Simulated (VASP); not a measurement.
# CeBiS2O (P4/nmm) in VASP: single point with BLYP

Aim: the single point of CeBiS2O with BLYP.

Program: VASP 6.6.1. These are calculated values, not measurements. Logs are shortened: lines on timing, memory, paths and dates and some standing lists are left out, and cuts for length are marked.

## Step 1: The cell of the first run

The structure is tetragonal, space group P4/nmm (No. 129). The conventional cell has a = 4.072 Å, b = 4.072 Å, c = 14.305 Å, α = 90.00°, β = 90.00°, γ = 90.00°. Ce (site symmetry 4mm) has 4 O at 2.39 Å within 3.2 Å. Within 3.5 Å of Bi (site symmetry 4mm) lie 6 S at 2.63 to 3.39 Å. Within 3.5 Å of S (site symmetry 4mm) lie 1 Bi at 2.63 Å and 4 Ce at 3.21 Å and 4 O at 3.36 Å. S (site symmetry 4mm) has 5 Bi at 2.90 to 3.39 Å within 3.8 Å. O (site symmetry -4m2) has 4 Ce at 2.39 Å and 4 O at 2.88 Å within 3.2 Å.

## Step 2: Single point, BLYP, collinear spin, ferromagnetic start

Input file INCAR:

```
SYSTEM = CeBiS2O
  PREC = Accurate
  ENCUT = 520
  EDIFF = 1E-7
  ISMEAR = 0
  SIGMA = 0.1
  LREAL = .FALSE.
  LASPH = .TRUE.
  NELM = 150
  ALGO = Normal
  ISIF = 2
  LWAVE = .FALSE.
  LCHARG = .TRUE.
  ISPIN = 2
  MAGMOM = 1 1 0 0 0 0 0 0 0 0
  LORBIT = 11
  LMAXMIX = 6
  GGA = B5
  ALDAX = 1.0
  AGGAX = 1.0
  AGGAC = 1.0
  ALDAC = 0.0
  LVHAR = .TRUE.
  NBANDS = 60
  KPAR = 4
```

Input file KPOINTS:

```
Automatic mesh
0
G
  8 8 4
  0 0 0
```

Input file POSCAR:

```
CeBiS2O
1.0
    4.0717512920      0.0000000000      0.0000000000
    0.0000000000      4.0717512920      0.0000000000
    0.0000000000      0.0000000000     14.3052860089
Ce Bi S O
2 2 4 2
Direct
    0.5000000000      0.0000000000      0.5873791246
    0.0000000000      0.5000000000      0.4126208754
    0.5000000000      0.0000000000      0.1294197503
    0.0000000000      0.5000000000      0.8705802497
    0.5000000000      0.0000000000      0.3135525326
    0.5000000000      0.0000000000      0.8927147188
    0.0000000000      0.5000000000      0.6864474674
    0.0000000000      0.5000000000      0.1072852812
    0.0000000000      0.0000000000      0.5000000000
    0.5000000000      0.5000000000      0.5000000000
```

Potentials or basis: VASP PAW PBE potentials, release 64 (Ce, Bi_d, S, O).

Launch:

```bash
$ cat potpaw_PBE.64/Ce/POTCAR potpaw_PBE.64/Bi_d/POTCAR potpaw_PBE.64/S/POTCAR potpaw_PBE.64/O/POTCAR > POTCAR
$ mpirun -np 4 vasp_std > vasp.out
```

OUTCAR:

```text
SYSTEM = CeBiS2O
   PREC = Accurate
   ENCUT = 520
   EDIFF = 1E-7
   ISMEAR = 0
   LREAL = .FALSE.
   LASPH = .TRUE.
   NELM = 150
   ISIF = 2
   ISPIN = 2
   LORBIT = 11
   GGA = B5

 ion  position               nearest neighbor table
   1  0.500  0.000  0.587-   9 2.39  10 2.39  10 2.39   9 2.39
   2  0.000  0.500  0.413-   9 2.39  10 2.39   9 2.39  10 2.39
   3  0.500  0.000  0.129-   5 2.63   8 2.90   8 2.90   8 2.90   8 2.90
   4  0.000  0.500  0.871-   7 2.63   6 2.90   6 2.90   6 2.90   6 2.90
   5  0.500  0.000  0.314-   3 2.63
   6  0.500  0.000  0.893-   4 2.90   4 2.90   4 2.90   4 2.90
   7  0.000  0.500  0.686-   4 2.63
   8  0.000  0.500  0.107-   3 2.90   3 2.90   3 2.90   3 2.90
   9  0.000  0.000  0.500-   1 2.39   2 2.39   2 2.39   1 2.39
  10  0.500  0.500  0.500-   1 2.39   2 2.39   1 2.39   2 2.39

  LATTYP: Found a simple tetragonal cell.
 ALAT       =     4.0717512920
 C/A-ratio  =     3.5133005390

  Lattice vectors:

 A1 = (   4.0717512920,   0.0000000000,   0.0000000000)
 A2 = (   0.0000000000,   4.0717512920,   0.0000000000)
 A3 = (   0.0000000000,   0.0000000000,  14.3052860089)

Analysis of symmetry for initial positions (statically):
=====================================================================
 Subroutine PRICEL returns:
 Original cell was already a primitive cell.

 Routine SETGRP: Setting up the symmetry group for a
 simple tetragonal supercell.

 Subroutine GETGRP returns: Found 16 space group operations
 (whereof  8 operations were pure point group operations)
 out of a pool of 16 trial point group operations.

The static configuration has the point symmetry D_2d.
 The point group associated with its full space group is D_4h.

Analysis of symmetry for dynamics (positions and initial velocities):
=====================================================================
 Subroutine PRICEL returns:
 Original cell was already a primitive cell.

 Routine SETGRP: Setting up the symmetry group for a
 simple tetragonal supercell.

 Subroutine GETGRP returns: Found 16 space group operations
 (whereof  8 operations were pure point group operations)
 out of a pool of 16 trial point group operations.

The dynamic configuration has the point symmetry D_2d.
 The point group associated with its full space group is D_4h.

Analysis of structural, dynamic, and magnetic symmetry:
=====================================================================
 Subroutine PRICEL returns:
 Original cell was already a primitive cell.

 Routine SETGRP: Setting up the symmetry group for a
 simple tetragonal supercell.

 Subroutine GETGRP returns: Found 16 space group operations
 (whereof  8 operations were pure point group operations)
 out of a pool of 16 trial point group operations.

The overall configuration has the point symmetry D_2d.
 The point group associated with its full space group is D_4h.

 Subroutine INISYM returns: Found 16 space group operations
 (whereof  8 operations are pure point group operations),
 and found     1 'primitive' translations

----------------------------------------------------------------------------------------

                                     Primitive cell

  volume of cell :     237.1696

  direct lattice vectors                    reciprocal lattice vectors
     4.071751292  0.000000000  0.000000000     0.245594568  0.000000000  0.000000000
     0.000000000  4.071751292  0.000000000     0.000000000  0.245594568  0.000000000
     0.000000000  0.000000000 14.305286009     0.000000000  0.000000000  0.069904230

  length of vectors
     4.071751292  4.071751292 14.305286009     0.245594568  0.245594568  0.069904230

  position of ions in fractional coordinates (direct lattice)
     0.500000000  0.000000000  0.587379125
     0.000000000  0.500000000  0.412620875
     0.500000000  0.000000000  0.129419750
     0.000000000  0.500000000  0.870580250
     0.500000000  0.000000000  0.313552533
[... 82 lines left out ...]
   ISTART =      0    job   : 0-new  1-cont  2-samecut
   ICHARG =      2    charge: 1-file 2-atom 10-const
   ISPIN  =      2    spin polarized calculation?
   LNONCOLLINEAR =      F non collinear calculations
   LSORBIT =      F    spin-orbit coupling
   LASPH  =      T    aspherical Exc in radial PAW
   ENCUT  =  520.0 eV  38.22 Ry    6.18 a.u.   7.57  7.57 26.60*2*pi/ulx,y,z
   NELM   =    150;   NELMIN=  2; NELMDL= -5     # of ELM steps
   EDIFF  = 0.1E-06   stopping-criterion for ELM
   LREAL  =      F    real-space projection
   EDIFFG = 0.1E-05   stopping-criterion for IOM
   NSW    =      0    number of steps for IOM
   IBRION =     -1    ionic relax: 0-MD 1-quasi-New 2-CG
   NFREE  =      0    steps in history (QN), initial steepest desc. (CG)
   ISIF   =      2    stress and relaxation
   ISYM   =      2    0-nonsym 1-usesym 2-fastsym
   POTIM  = 0.5000    time-step for ionic-motion
   TEBEG  =    0.0;   TEEND  =   0.0 temperature during run
   PSTRESS=    0.0 pullay stress
   NELECT =      90.0000    total number of electrons
   NUPDOWN=      -1.0000    fix difference up-down
   EMIN   =  10.00;   EMAX   =-10.00  energy-range for DOS
   EFERMI =   0.00;   METHOD = LEGACY
   ISMEAR =     0;   SIGMA  =   0.10  broadening in eV -4-tet -1-fermi 0-gaus
   EFERMI_NEDOS =   21; number of points for ismear=-14 and -15
   IALGO  =     38    algorithm
   IMIX   =      4    mixing-type and parameters
     AMIX     =   0.40;   BMIX     =  1.00
     AMIX_MAG =   1.60;   BMIX_MAG =  1.00
  volume/ion in A,a.u.               =      23.72       160.05
  Fermi-wavevector in a.u.,A,eV,Ry     =   1.185230  2.239760 19.113060  1.404770
  Thomas-Fermi vector in A             =   2.321428
   LORBIT       =     11    0 simple, 1 ext, 2 COOP (PROOUT), +10 PAW based schemes
   GGA     = B5    functional components
   LHFCALC =     F    Hartree Fock is set to
   AEXX    =    0.0000 exact exchange contribution
   IVDW    =     0    specifies the selected vdW correction
   LEPSILON=     F    determine dielectric tensor
   LRPA    =     F    only Hartree local field effects (RPA)
 spin polarized calculation
 Gauss-broadening in eV      SIGMA  =   0.10
  energy-cutoff  :      520.00
  volume of cell :      237.17
 maximum number of plane-waves:      6429
   NGX = 15   NGY = 15   NGZ = 53

 number of electron      89.9999977 magnetization       1.6033465

 Free energy of the ion-electron system (eV)
  ---------------------------------------------------
  ext. energy  EPLUGINS =         0.00000000
  ---------------------------------------------------
  free energy    TOTEN  =       -58.01747974 eV

  energy without entropy =      -57.92781369  energy(sigma->0) =      -57.97264671

 E-fermi :   6.4584     XC(G=0):  -9.0887

 val. band max:        6.4443471974   @ k =   0.2500   0.1250   0.5000
 cond. band min:       6.4600762854   @ k =   0.5000   0.0000   0.5000
 fundamental gap:      0.0157290880
 Fermi energy:         6.4584205117

 spin component 1

 k-point     1 :       0.0000    0.0000    0.0000
  band No.  band energies     occupation
      1     -28.4156      1.00000
      2     -28.2867      1.00000
      3     -17.4527      1.00000
      4     -17.4519      1.00000
      5     -17.4316      1.00000
      6     -17.4287      1.00000
[... 1429 lines left out ...]
     56       6.8584      0.00000
     57       7.0867      0.00000

 [... further k-points ...]

 spin component 2

 k-point     1 :       0.0000    0.0000    0.0000
  band No.  band energies     occupation
      1     -28.0639      1.00000
      2     -27.9289      1.00000
      3     -17.4490      1.00000
      4     -17.4483      1.00000
      5     -17.4298      1.00000
      6     -17.4269      1.00000
[... 1429 lines left out ...]
     56       7.3063      0.00000
     57       7.4188      0.00000

 [... further k-points ...]

 [bands above 57 left out]

------------------------ aborting loop because EDIFF is reached ----------------------------------------

  FORCE on cell =-STRESS in cart. coord.  units (eV):
  Direction    XX          YY          ZZ          XY          YZ          ZX
  --------------------------------------------------------------------------------------
  -------------------------------------------------------------------------------------
  Total        0.2124140      0.2124140     -0.1556673      0.0000000      0.0000000      0.0000000
  in kB        1.4349431      1.4349431     -1.0515959      0.0000000      0.0000000      0.0000000
  external PRESSURE =       0.6060968 kB  Pullay stress =       0.0000000 kB

 VOLUME and BASIS-vectors are now :
 -----------------------------------------------------------------------------
  energy-cutoff  :      520.00
  volume of cell :      237.17
      direct lattice vectors                 reciprocal lattice vectors
     4.071751292  0.000000000  0.000000000     0.245594568  0.000000000  0.000000000
     0.000000000  4.071751292  0.000000000     0.000000000  0.245594568  0.000000000
     0.000000000  0.000000000 14.305286009     0.000000000  0.000000000  0.069904230

 POSITION                                       TOTAL-FORCE (eV/Angst)
 -----------------------------------------------------------------------------------
      2.03588      0.00000      8.40263         0.000000     -0.000000      0.013015
      0.00000      2.03588      5.90266         0.000000      0.000000     -0.013015
      2.03588      0.00000      1.85139         0.000000     -0.000000     -0.015001
      0.00000      2.03588     12.45390         0.000000     -0.000000      0.015001
      2.03588      0.00000      4.48546        -0.000000     -0.000000      0.016800
      2.03588      0.00000     12.77054         0.000000     -0.000000     -0.000503
      0.00000      2.03588      9.81983         0.000000      0.000000     -0.016800
      0.00000      2.03588      1.53475        -0.000000      0.000000      0.000503
      0.00000      0.00000      7.15264         0.000000     -0.000000      0.000000
      2.03588      2.03588      7.15264         0.000000      0.000000      0.000000
 -----------------------------------------------------------------------------------
    total drift:                                0.000000     -0.000000      0.000000

  FREE ENERGIE OF THE ION-ELECTRON SYSTEM (eV)
  ---------------------------------------------------
  free  energy   TOTEN  =       -58.0174797446 eV

  energy  without entropy=      -57.9278136853  energy(sigma->0) =      -57.97264671

 total charge

# of ion       s       p       d       f       tot
--------------------------------------------------
    1        2.053   5.748   0.634   1.122   9.558
    2        2.053   5.748   0.634   1.122   9.558
    3        1.621   1.028   9.963   0.000  12.612
    4        1.621   1.028   9.963   0.000  12.612
    5        1.343   2.399   0.000   0.000   3.742
    6        1.374   2.322   0.000   0.000   3.696
    7        1.343   2.399   0.000   0.000   3.742
    8        1.374   2.322   0.000   0.000   3.696
    9        1.561   3.459   0.000   0.000   5.020
   10        1.561   3.459   0.000   0.000   5.020
--------------------------------------------------
tot         15.904  29.913  21.195   2.244  69.256

 magnetization (x)

# of ion       s       p       d       f       tot
--------------------------------------------------
    1       -0.003  -0.004   0.010   0.780   0.783
    2       -0.003  -0.004   0.010   0.780   0.783
    3        0.000   0.012   0.000   0.000   0.012
    4        0.000   0.012   0.000   0.000   0.012
    5       -0.001  -0.010   0.000   0.000  -0.011
    6        0.001  -0.001   0.000   0.000   0.000
    7       -0.001  -0.010   0.000   0.000  -0.011
    8        0.001  -0.001   0.000   0.000   0.000
    9       -0.001  -0.021   0.000   0.000  -0.022
   10       -0.001  -0.021   0.000   0.000  -0.022
--------------------------------------------------
tot         -0.007  -0.048   0.020   1.561   1.526
```

Run time: 7 min. Hardware: 4 MPI ranks of Intel Xeon 6975P-C (Granite Rapids), shared host; peak memory 1.1 GiB.

What came out:

| Quantity | Value |
| --- | --- |
| Free energy | -58.0175 eV |
| Pressure | 0.1 GPa |
| Largest force | 0.017 eV/Å |
| Net moment | 1.60 μB per cell |
| Site moments | Ce +0.78; Bi +0.01; S -0.01, +0.00; O -0.02 μB |
| Valence electrons inside the program's atomic spheres | Ce 9.56; Bi 12.61; S 3.74, 3.70; O 5.02 |

Forces in eV/Å, atoms in the order of the input:
```
Ce   0.000  0.000  0.013
Ce   0.000  0.000 -0.013
Bi   0.000  0.000 -0.015
Bi   0.000  0.000  0.015
S    0.000  0.000  0.017
S    0.000  0.000 -0.001
S    0.000  0.000 -0.017
S    0.000  0.000  0.001
O    0.000  0.000  0.000
O    0.000  0.000  0.000
```

Caveat: the magnetic or orbital state may not be the lowest; the PAW data sets were made with another functional, which shifts forces and pressure a little; spin-orbit coupling is left out, which moves the levels of the heavy elements; this functional lacks dispersion, which binds the layers, so the pressure and a relaxed spacing across them are unreliable; without U or exact exchange the f levels are misplaced, which can shift volumes.
